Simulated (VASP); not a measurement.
# NbRu (Pm-3m) in VASP: notebook

The runs below take NbRu through relaxation of the atoms, with PBEsol.

Everything below comes from runs of VASP 6.6.1. Logs are shortened: lines on timing, memory, paths and dates and some standing lists are left out, and cuts for length are marked.

## Step 1: The cell of the first run

Symmetry: Pm-3m, No. 221, cubic system. Conventional cell: a = 2.611 Å, b = 2.611 Å, c = 2.611 Å, α = 90.00°, β = 90.00°, γ = 90.00°. Within 3.0 Å of Nb (site symmetry m-3m) lie 8 Ru at 2.26 Å and 6 Nb at 2.61 Å. Within 3.0 Å of Ru (site symmetry m-3m) lie 8 Nb at 2.26 Å and 6 Ru at 2.61 Å.

## Step 2: Relaxation of the atoms, PBEsol

Contents of INCAR:

```
ALGO = Normal
EDIFF = 1E-6
EDIFFG = -0.01
ENCUT = 520
GGA = PS
IBRION = 2
ISIF = 2
ISMEAR = -1
LASPH = T
LCHARG = F
LREAL = F
LWAVE = F
NELM = 100
NSW = 50
PREC = Accurate
SIGMA = 0.05
```

Contents of KPOINTS:

```
k-points
0
Gamma
  11 11 11
```

Contents of POSCAR:

```
NbRu
1.0
    2.6107573969      0.0000000000      0.0000000000
    0.0000000000      2.6107573969      0.0000000000
    0.0000000000      0.0000000000      2.6107573969
Nb Ru
1 1
Direct
    0.0000000000      0.0000000000      0.0000000000
    0.5000000000      0.5000000000      0.5000000000
```

Potentials or basis: VASP PAW PBE potentials, release 64 (Nb_sv, Ru_pv).

Started as:

```
cat potpaw_PBE.64/Nb_sv/POTCAR potpaw_PBE.64/Ru_pv/POTCAR > POTCAR
mpirun -np 1 vasp_std > vasp.out
```

OUTCAR:

```text
EDIFF = 1E-6
   EDIFFG = -0.01
   ENCUT = 520
   GGA = PS
   IBRION = 2
   ISIF = 2
   ISMEAR = -1
   LASPH = T
   LREAL = F
   NELM = 100
   NSW = 50
   PREC = Accurate

 ion  position               nearest neighbor table
   1  0.000  0.000  0.000-   2 2.26   2 2.26   2 2.26   2 2.26   2 2.26   2 2.26   2 2.26   2 2.26

   2  0.500  0.500  0.500-   1 2.26   1 2.26   1 2.26   1 2.26   1 2.26   1 2.26   1 2.26   1 2.26

  LATTYP: Found a simple cubic cell.
 ALAT       =     2.6107573969

  Lattice vectors:

 A1 = (   2.6107573969,   0.0000000000,   0.0000000000)
 A2 = (   0.0000000000,   2.6107573969,   0.0000000000)
 A3 = (   0.0000000000,   0.0000000000,   2.6107573969)

Analysis of symmetry for initial positions (statically):
=====================================================================
 Subroutine PRICEL returns:
 Original cell was already a primitive cell.

 Routine SETGRP: Setting up the symmetry group for a
 simple cubic supercell.

 Subroutine GETGRP returns: Found 48 space group operations
 (whereof 48 operations were pure point group operations)
 out of a pool of 48 trial point group operations.

The static configuration has the point symmetry O_h .

Analysis of symmetry for dynamics (positions and initial velocities):
=====================================================================
 Subroutine PRICEL returns:
 Original cell was already a primitive cell.

 Routine SETGRP: Setting up the symmetry group for a
 simple cubic supercell.

 Subroutine GETGRP returns: Found 48 space group operations
 (whereof 48 operations were pure point group operations)
 out of a pool of 48 trial point group operations.

The dynamic configuration has the point symmetry O_h .

 Subroutine INISYM returns: Found 48 space group operations
 (whereof 48 operations are pure point group operations),
 and found     1 'primitive' translations

----------------------------------------------------------------------------------------

                                     Primitive cell

  volume of cell :      17.7951

  direct lattice vectors                    reciprocal lattice vectors
     2.610757397  0.000000000  0.000000000     0.383030611  0.000000000  0.000000000
     0.000000000  2.610757397  0.000000000     0.000000000  0.383030611  0.000000000
     0.000000000  0.000000000  2.610757397     0.000000000  0.000000000  0.383030611

  length of vectors
     2.610757397  2.610757397  2.610757397     0.383030611  0.383030611  0.383030611
[... 81 lines left out ...]
   EDIFF  = 0.1E-05   stopping-criterion for ELM
   LREAL  =      F    real-space projection
   EDIFFG = -.1E-01   stopping-criterion for IOM
   NSW    =     50    number of steps for IOM
   IBRION =      2    ionic relax: 0-MD 1-quasi-New 2-CG
   NFREE  =      1    steps in history (QN), initial steepest desc. (CG)
   ISIF   =      2    stress and relaxation
   ISYM   =      2    0-nonsym 1-usesym 2-fastsym
   POTIM  = 0.5000    time-step for ionic-motion
   TEBEG  =    0.0;   TEEND  =   0.0 temperature during run
   PSTRESS=    0.0 pullay stress
   NELECT =      27.0000    total number of electrons
   NUPDOWN=      -1.0000    fix difference up-down
   EMIN   =  10.00;   EMAX   =-10.00  energy-range for DOS
   EFERMI =   0.00;   METHOD = LEGACY
   ISMEAR =    -1;   SIGMA  =   0.05  broadening in eV -4-tet -1-fermi 0-gaus
   EFERMI_NEDOS =   21; number of points for ismear=-14 and -15
   IALGO  =     38    algorithm
   IMIX   =      4    mixing-type and parameters
     AMIX     =   0.40;   BMIX     =  1.00
     AMIX_MAG =   1.60;   BMIX_MAG =  1.00
  volume/ion in A,a.u.               =       8.90        60.04
  Fermi-wavevector in a.u.,A,eV,Ry     =   1.881177  3.554908 48.148643  3.538825
  Thomas-Fermi vector in A             =   2.924615
   LORBIT       =      0    0 simple, 1 ext, 2 COOP (PROOUT), +10 PAW based schemes
   GGA     = PS    functional components
   LHFCALC =     F    Hartree Fock is set to
   AEXX    =    0.0000 exact exchange contribution
   IVDW    =     0    specifies the selected vdW correction
   LEPSILON=     F    determine dielectric tensor
   LRPA    =     F    only Hartree local field effects (RPA)
 conjugate gradient relaxation of ions
 non-spin polarized calculation
  energy-cutoff  :      520.00
  volume of cell :       17.80
 maximum number of plane-waves:       491
 NGX is ok and might be reduce to    20
   NGX =  9   NGY =  9   NGZ =  9

 number of electron      26.9999994 magnetization

 Free energy of the ion-electron system (eV)
  ---------------------------------------------------
  ext. energy  EPLUGINS =         0.00000000
  ---------------------------------------------------
  free energy    TOTEN  =       -10.15600139 eV

  energy without entropy =      -10.14716717  energy(sigma->0) =      -10.15158428

 E-fermi :  24.4236     XC(G=0): -16.8973

 val. band max:       24.3742649716   @ k =   0.4545   0.3636   0.1818
 cond. band min:      24.4430106215   @ k =   0.3636   0.0909   0.0000
 fundamental gap:      0.0687456499
 Fermi energy:        24.4236099592

 k-point     1 :       0.0000    0.0000    0.0000
  band No.  band energies     occupation
      1     -31.4308      2.00000
      2     -20.2308      2.00000
      3     -20.2308      2.00000
      4     -20.2308      2.00000
      5      -6.4667      2.00000
      6      -6.4667      2.00000
[... 457 lines left out ...]
      4     -20.0638      2.00000
      5      -8.0545      2.00000
      6      -6.8353      2.00000
[... 9 lines left out ...]
     16      26.6090      0.00000
     17      27.1494      0.00000

 [... further k-points ...]

------------------------ aborting loop because EDIFF is reached ----------------------------------------

  FORCE on cell =-STRESS in cart. coord.  units (eV):
  Direction    XX          YY          ZZ          XY          YZ          ZX
  --------------------------------------------------------------------------------------
  -------------------------------------------------------------------------------------
  Total       49.0000449     49.0000449     49.0000449      0.0000000      0.0000000     -0.0000000
  in kB     4411.7156061   4411.7156061   4411.7156061      0.0000000      0.0000000     -0.0000000
  external PRESSURE =    4411.7156061 kB  Pullay stress =       0.0000000 kB

 VOLUME and BASIS-vectors are now :
 -----------------------------------------------------------------------------
  energy-cutoff  :      520.00
  volume of cell :       17.80
      direct lattice vectors                 reciprocal lattice vectors
     2.610757397  0.000000000  0.000000000     0.383030611  0.000000000  0.000000000
     0.000000000  2.610757397  0.000000000     0.000000000  0.383030611  0.000000000
     0.000000000  0.000000000  2.610757397     0.000000000  0.000000000  0.383030611

 POSITION                                       TOTAL-FORCE (eV/Angst)
 -----------------------------------------------------------------------------------
      0.00000      0.00000      0.00000         0.000000      0.000000      0.000000
      1.30538      1.30538      1.30538         0.000000      0.000000      0.000000
 -----------------------------------------------------------------------------------
    total drift:                               -0.000000      0.000000     -0.000000

  FREE ENERGIE OF THE ION-ELECTRON SYSTEM (eV)
  ---------------------------------------------------
  free  energy   TOTEN  =       -10.1560013945 eV

  energy  without entropy=      -10.1471671742  energy(sigma->0) =      -10.15158428

 reached required accuracy - stopping structural energy minimisation
```

CONTCAR:

```text
NbRu
   1.00000000000000
     2.6107573969000000    0.0000000000000000    0.0000000000000000
     0.0000000000000000    2.6107573969000000    0.0000000000000000
     0.0000000000000000    0.0000000000000000    2.6107573969000000
  Nb              Ru
     1     1
Direct
     0.0000000000000000    0.0000000000000000    0.0000000000000000
     0.5000000000000000    0.5000000000000000    0.5000000000000000

  0.00000000E+00  0.00000000E+00  0.00000000E+00
  0.00000000E+00  0.00000000E+00  0.00000000E+00
```

It took 35 s on 1 thread of Intel Xeon 8259CL, shared host; peak memory 0.14 GiB.

What came out:

```
Free energy             : -10.1560 eV
Pressure after relaxing : 441.2 GPa
Band gap on the k mesh  : zero (an odd number of electrons rules out a gap without spin polarisation)
```

Final structure:
```
CELL_PARAMETERS angstrom
2.61076 0.00000 0.00000
0.00000 2.61076 0.00000
0.00000 0.00000 2.61076
ATOMIC_POSITIONS crystal
Nb 0.00000 0.00000 0.00000
Ru 0.50000 0.50000 0.50000
```

Caveat: the relaxation stopped at its first step, so nothing moved; the PAW data sets were made with another functional, which shifts forces and pressure a little.

## Step 3: Relaxation of the atoms, PBEsol

This run uses another cell than the first one, of 12.94 Å³/atom.

Contents of INCAR:

```
PREC = Accurate
ENCUT = 520
EDIFF = 1E-7
ISMEAR = -1
SIGMA = 0.05
LREAL = False
LASPH = True
NELM = 80
ALGO = Normal
ISIF = 2
LWAVE = False
LCHARG = False
GGA = PS
IBRION = 2
NSW = 50
EDIFFG = -0.01
```

Contents of KPOINTS:

```
Automatic mesh
0
Gamma
  11 11 11
```

Contents of POSCAR:

```
NbRu
1.0
    2.9580734238      0.0000000000      0.0000000000
    0.0000000000      2.9580734238      0.0000000000
    0.0000000000      0.0000000000      2.9580734238
Nb Ru
1 1
Direct
    0.0000000000      0.0000000000      0.0000000000
    0.5000000000      0.5000000000      0.5000000000
```

Potentials or basis: VASP PAW PBE potentials, release 64 (Nb_sv, Ru_pv).

Started as:

```
cat potpaw_PBE.64/Nb_sv/POTCAR potpaw_PBE.64/Ru_pv/POTCAR > POTCAR
mpirun -np 1 vasp_std > vasp.out
```

OUTCAR:

```text
PREC = Accurate
   ENCUT = 520
   EDIFF = 1E-7
   ISMEAR = -1
   LREAL = False
   LASPH = True
   NELM = 80
   ISIF = 2
   GGA = PS
   IBRION = 2
   NSW = 50
   EDIFFG = -0.01

 ion  position               nearest neighbor table
   1  0.000  0.000  0.000-   2 2.56   2 2.56   2 2.56   2 2.56   2 2.56   2 2.56   2 2.56   2 2.56

   2  0.500  0.500  0.500-   1 2.56   1 2.56   1 2.56   1 2.56   1 2.56   1 2.56   1 2.56   1 2.56

  LATTYP: Found a simple cubic cell.
 ALAT       =     2.9580734238

  Lattice vectors:

 A1 = (   2.9580734238,   0.0000000000,   0.0000000000)
 A2 = (   0.0000000000,   2.9580734238,   0.0000000000)
 A3 = (   0.0000000000,   0.0000000000,   2.9580734238)

Analysis of symmetry for initial positions (statically):
=====================================================================
 Subroutine PRICEL returns:
 Original cell was already a primitive cell.

 Routine SETGRP: Setting up the symmetry group for a
 simple cubic supercell.

 Subroutine GETGRP returns: Found 48 space group operations
 (whereof 48 operations were pure point group operations)
 out of a pool of 48 trial point group operations.

The static configuration has the point symmetry O_h .

Analysis of symmetry for dynamics (positions and initial velocities):
=====================================================================
 Subroutine PRICEL returns:
 Original cell was already a primitive cell.

 Routine SETGRP: Setting up the symmetry group for a
 simple cubic supercell.

 Subroutine GETGRP returns: Found 48 space group operations
 (whereof 48 operations were pure point group operations)
 out of a pool of 48 trial point group operations.

The dynamic configuration has the point symmetry O_h .

 Subroutine INISYM returns: Found 48 space group operations
 (whereof 48 operations are pure point group operations),
 and found     1 'primitive' translations

[... 111 lines left out ...]
   IALGO  =     38    algorithm
   IMIX   =      4    mixing-type and parameters
     AMIX     =   0.40;   BMIX     =  1.00
     AMIX_MAG =   1.60;   BMIX_MAG =  1.00
  volume/ion in A,a.u.               =      12.94        87.34
  Fermi-wavevector in a.u.,A,eV,Ry     =   1.660302  3.137516 37.505865  2.756603
  Thomas-Fermi vector in A             =   2.747562
   LORBIT       =      0    0 simple, 1 ext, 2 COOP (PROOUT), +10 PAW based schemes
   GGA     = PS    functional components
   LHFCALC =     F    Hartree Fock is set to
   AEXX    =    0.0000 exact exchange contribution
   IVDW    =     0    specifies the selected vdW correction
   LEPSILON=     F    determine dielectric tensor
   LRPA    =     F    only Hartree local field effects (RPA)
 conjugate gradient relaxation of ions
 non-spin polarized calculation
  energy-cutoff  :      520.00
  volume of cell :       25.88
 maximum number of plane-waves:       739
 NGX is ok and might be reduce to    24
   NGX = 11   NGY = 11   NGZ = 11

 number of electron      26.9999999 magnetization

 Free energy of the ion-electron system (eV)
  ---------------------------------------------------
  ext. energy  EPLUGINS =         0.00000000
  ---------------------------------------------------
  free energy    TOTEN  =       -20.54822032 eV

  energy without entropy =      -20.52898415  energy(sigma->0) =      -20.53860223

 E-fermi :  16.0850     XC(G=0): -14.5157

 val. band max:       16.0831709032   @ k =   0.3636   0.2727   0.0909
 cond. band min:      16.0884068839   @ k =   0.3636   0.1818   0.0000
 fundamental gap:      0.0052359807
 Fermi energy:        16.0850007669

 k-point     1 :       0.0000    0.0000    0.0000
  band No.  band energies     occupation
      1     -39.2042      2.00000
      2     -27.3974      2.00000
      3     -27.3974      2.00000
      4     -27.3974      2.00000
      5     -15.0037      2.00000
      6     -15.0037      2.00000
[... 457 lines left out ...]
      4     -27.3851      2.00000
      5     -15.4913      2.00000
      6     -15.0689      2.00000
[... 9 lines left out ...]
     16      17.4811      0.00000
     17      17.7500      0.00000

 [... further k-points ...]

------------------------ aborting loop because EDIFF is reached ----------------------------------------

  FORCE on cell =-STRESS in cart. coord.  units (eV):
  Direction    XX          YY          ZZ          XY          YZ          ZX
  --------------------------------------------------------------------------------------
  -------------------------------------------------------------------------------------
  Total       10.6349580     10.6349580     10.6349580      0.0000000      0.0000000      0.0000000
  in kB      658.2934194    658.2934194    658.2934194      0.0000000      0.0000000      0.0000000
  external PRESSURE =     658.2934194 kB  Pullay stress =       0.0000000 kB

 VOLUME and BASIS-vectors are now :
 -----------------------------------------------------------------------------
  energy-cutoff  :      520.00
  volume of cell :       25.88
      direct lattice vectors                 reciprocal lattice vectors
     2.958073424  0.000000000  0.000000000     0.338057870  0.000000000  0.000000000
     0.000000000  2.958073424  0.000000000     0.000000000  0.338057870  0.000000000
     0.000000000  0.000000000  2.958073424     0.000000000  0.000000000  0.338057870

 POSITION                                       TOTAL-FORCE (eV/Angst)
 -----------------------------------------------------------------------------------
      0.00000      0.00000      0.00000         0.000000      0.000000      0.000000
      1.47904      1.47904      1.47904         0.000000      0.000000      0.000000
 -----------------------------------------------------------------------------------
    total drift:                                0.000000      0.000000     -0.000000

  FREE ENERGIE OF THE ION-ELECTRON SYSTEM (eV)
  ---------------------------------------------------
  free  energy   TOTEN  =       -20.5482203165 eV

  energy  without entropy=      -20.5289841472  energy(sigma->0) =      -20.53860223

 reached required accuracy - stopping structural energy minimisation
```

It took 38 s on 1 thread of Intel Xeon 8259CL, shared host; peak memory 0.16 GiB.

Results:

```
Free energy             : -20.5482 eV
Pressure after relaxing : 65.8 GPa
Band gap on the k mesh  : zero (an odd number of electrons rules out a gap without spin polarisation)
```

Final structure:
```
CELL_PARAMETERS angstrom
2.95807 0.00000 0.00000
0.00000 2.95807 0.00000
0.00000 0.00000 2.95807
ATOMIC_POSITIONS crystal
Nb 0.00000 0.00000 0.00000
Ru 0.50000 0.50000 0.50000
```

Caveat: the relaxation stopped at its first step, so nothing moved; the PAW data sets were made with another functional, which shifts forces and pressure a little.

## Step 4: Relaxation of the atoms, PBEsol

This run uses another cell than the first one, of 13.75 Å³/atom.

Contents of INCAR:

```
SYSTEM = NbRu
ALGO     = Normal         ! electronic algorithm
EDIFF    = 1E-6           ! SCF threshold, eV
EDIFFG   = -0.01          ! ionic threshold
ENCUT    = 520            ! plane-wave cutoff, eV
GGA      = PS             ! functional
IBRION   = 2              ! ionic algorithm
ISIF     = 2              ! what is computed and relaxed
ISMEAR   = -1             ! smearing method
LASPH    = .TRUE.         ! aspherical terms in the spheres
LCHARG   = .FALSE.        ! write CHGCAR
LREAL    = .FALSE.        ! projectors in reciprocal space
LWAVE    = .FALSE.        ! write WAVECAR
NELM     = 80             ! most SCF steps
NSW      = 50             ! ionic steps
PREC     = Accurate       ! precision mode
SIGMA    = 0.05           ! smearing width, eV
```

Contents of KPOINTS:

```
k-points
0
G
  11 11 11
  0 0 0
```

Contents of POSCAR:

```
NbRu
1.0
    3.0184588706      0.0000000000      0.0000000000
    0.0000000000      3.0184588706      0.0000000000
    0.0000000000      0.0000000000      3.0184588706
Nb Ru
1 1
Direct
    0.0000000000      0.0000000000      0.0000000000
    0.5000000000      0.5000000000      0.5000000000
```

Started as:

```
cat potpaw_PBE.64/Nb_sv/POTCAR potpaw_PBE.64/Ru_pv/POTCAR > POTCAR
mpirun -np 1 vasp_std > vasp.out
```

Run time: 34 s. Hardware: 1 thread of Intel Xeon 8259CL, shared host; peak memory 0.15 GiB.

It converged, with:

```
Free energy             : -21.0688 eV
Pressure after relaxing : 38.2 GPa
Band gap on the k mesh  : zero (an odd number of electrons rules out a gap without spin polarisation)
```

Final structure:
```
CELL_PARAMETERS angstrom
3.01846 0.00000 0.00000
0.00000 3.01846 0.00000
0.00000 0.00000 3.01846
ATOMIC_POSITIONS crystal
Nb 0.00000 0.00000 0.00000
Ru 0.50000 0.50000 0.50000
```

Levels at points of the mesh, in eV from the Fermi level:
```csv
k point,band 10,band 11,band 12,band 13,band 14,band 15,band 16,band 17
"(0.00, 0.00, 0.00)",-7.05,-2.79,-2.79,-2.79,0.97,0.97,4.22,4.22
```

Caveat: the relaxation stopped at its first step, so nothing moved; the PAW data sets were made with another functional, which shifts forces and pressure a little.

[end of part 1 of 2]
